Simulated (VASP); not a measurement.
A run of VASP 6.6.1 is set up as follows.

File INCAR:

```
PREC = Accurate ; ENCUT = 520
EDIFF = 1E-7 ; ISMEAR = -1
SIGMA = 0.05 ; LREAL = False
LASPH = True ; NELM = 100
ALGO = Fast ; ISIF = 2
LWAVE = False ; LCHARG = False
ISPIN = 2 ; MAGMOM = 7 0 0 0 0
LORBIT = 11 ; LMAXMIX = 6
LDAU = True ; LDAUTYPE = 2
LDAUL = 3 -1 -1 ; LDAUU = 4 0 0
LDAUJ = 0 0 0 ; LDAUPRINT = 1
GGA = PE
```

KPOINTS

```
Automatic mesh
0
Gamma
  5 5 3
```

The input POSCAR:

```
EuMg2Sb2
1.0
    4.6950000000      0.0000000000      0.0000000000
   -2.3475000000      4.0659892708      0.0000000000
    0.0000000000      0.0000000000      7.7240000000
Eu Sb Mg
1 2 2
Direct
    0.0000000000      0.0000000000      0.0000000000
    0.3333333333      0.6666666667      0.2529000000
    0.6666666667      0.3333333333      0.7471000000
    0.6666666667      0.3333333333      0.3692000000
    0.3333333333      0.6666666667      0.6308000000
```

Potentials or basis: VASP PAW PBE potentials, release 64 (Eu, Sb, Mg).

Run with:

```bash
$ cat potpaw_PBE.64/Eu/POTCAR potpaw_PBE.64/Sb/POTCAR potpaw_PBE.64/Mg/POTCAR > POTCAR
$ mpirun -np 1 vasp_std > vasp.out
```

**Question.** What does it give for the net moment?

**Answer.** 7.00 μB per cell.

**Question.** What does it give for the site moments?

**Answer.** Eu +6.72; Sb -0.02; Mg -0.00 μB.

**Question.** Predict the band gap on the k mesh.

**Answer.** 0.43 eV, indirect (least direct gap 1.05 eV).

Stress tensor (GPa, compression positive):
```
1.03 0.00 0.00
0.00 1.03 0.00
0.00 0.00 0.63
```

Caveat: spin-orbit coupling is left out, which moves the levels of the heavy elements; an odd mesh through Γ misses points on the zone boundary, where band edges often lie; a cell with one magnetic atom can't hold antiferromagnetic order, which such compounds often take. The state reached can hang on the start; a lower one may exist.

The gap isn't set beside the measured one, since this odd mesh misses points on the zone boundary.

The PBE+U single point behind this (5 atoms in its input) took 5 min (wall time) on one MPI rank of AMD EPYC 9R45 (Zen 5). The host was shared with other jobs, which can slow a run.
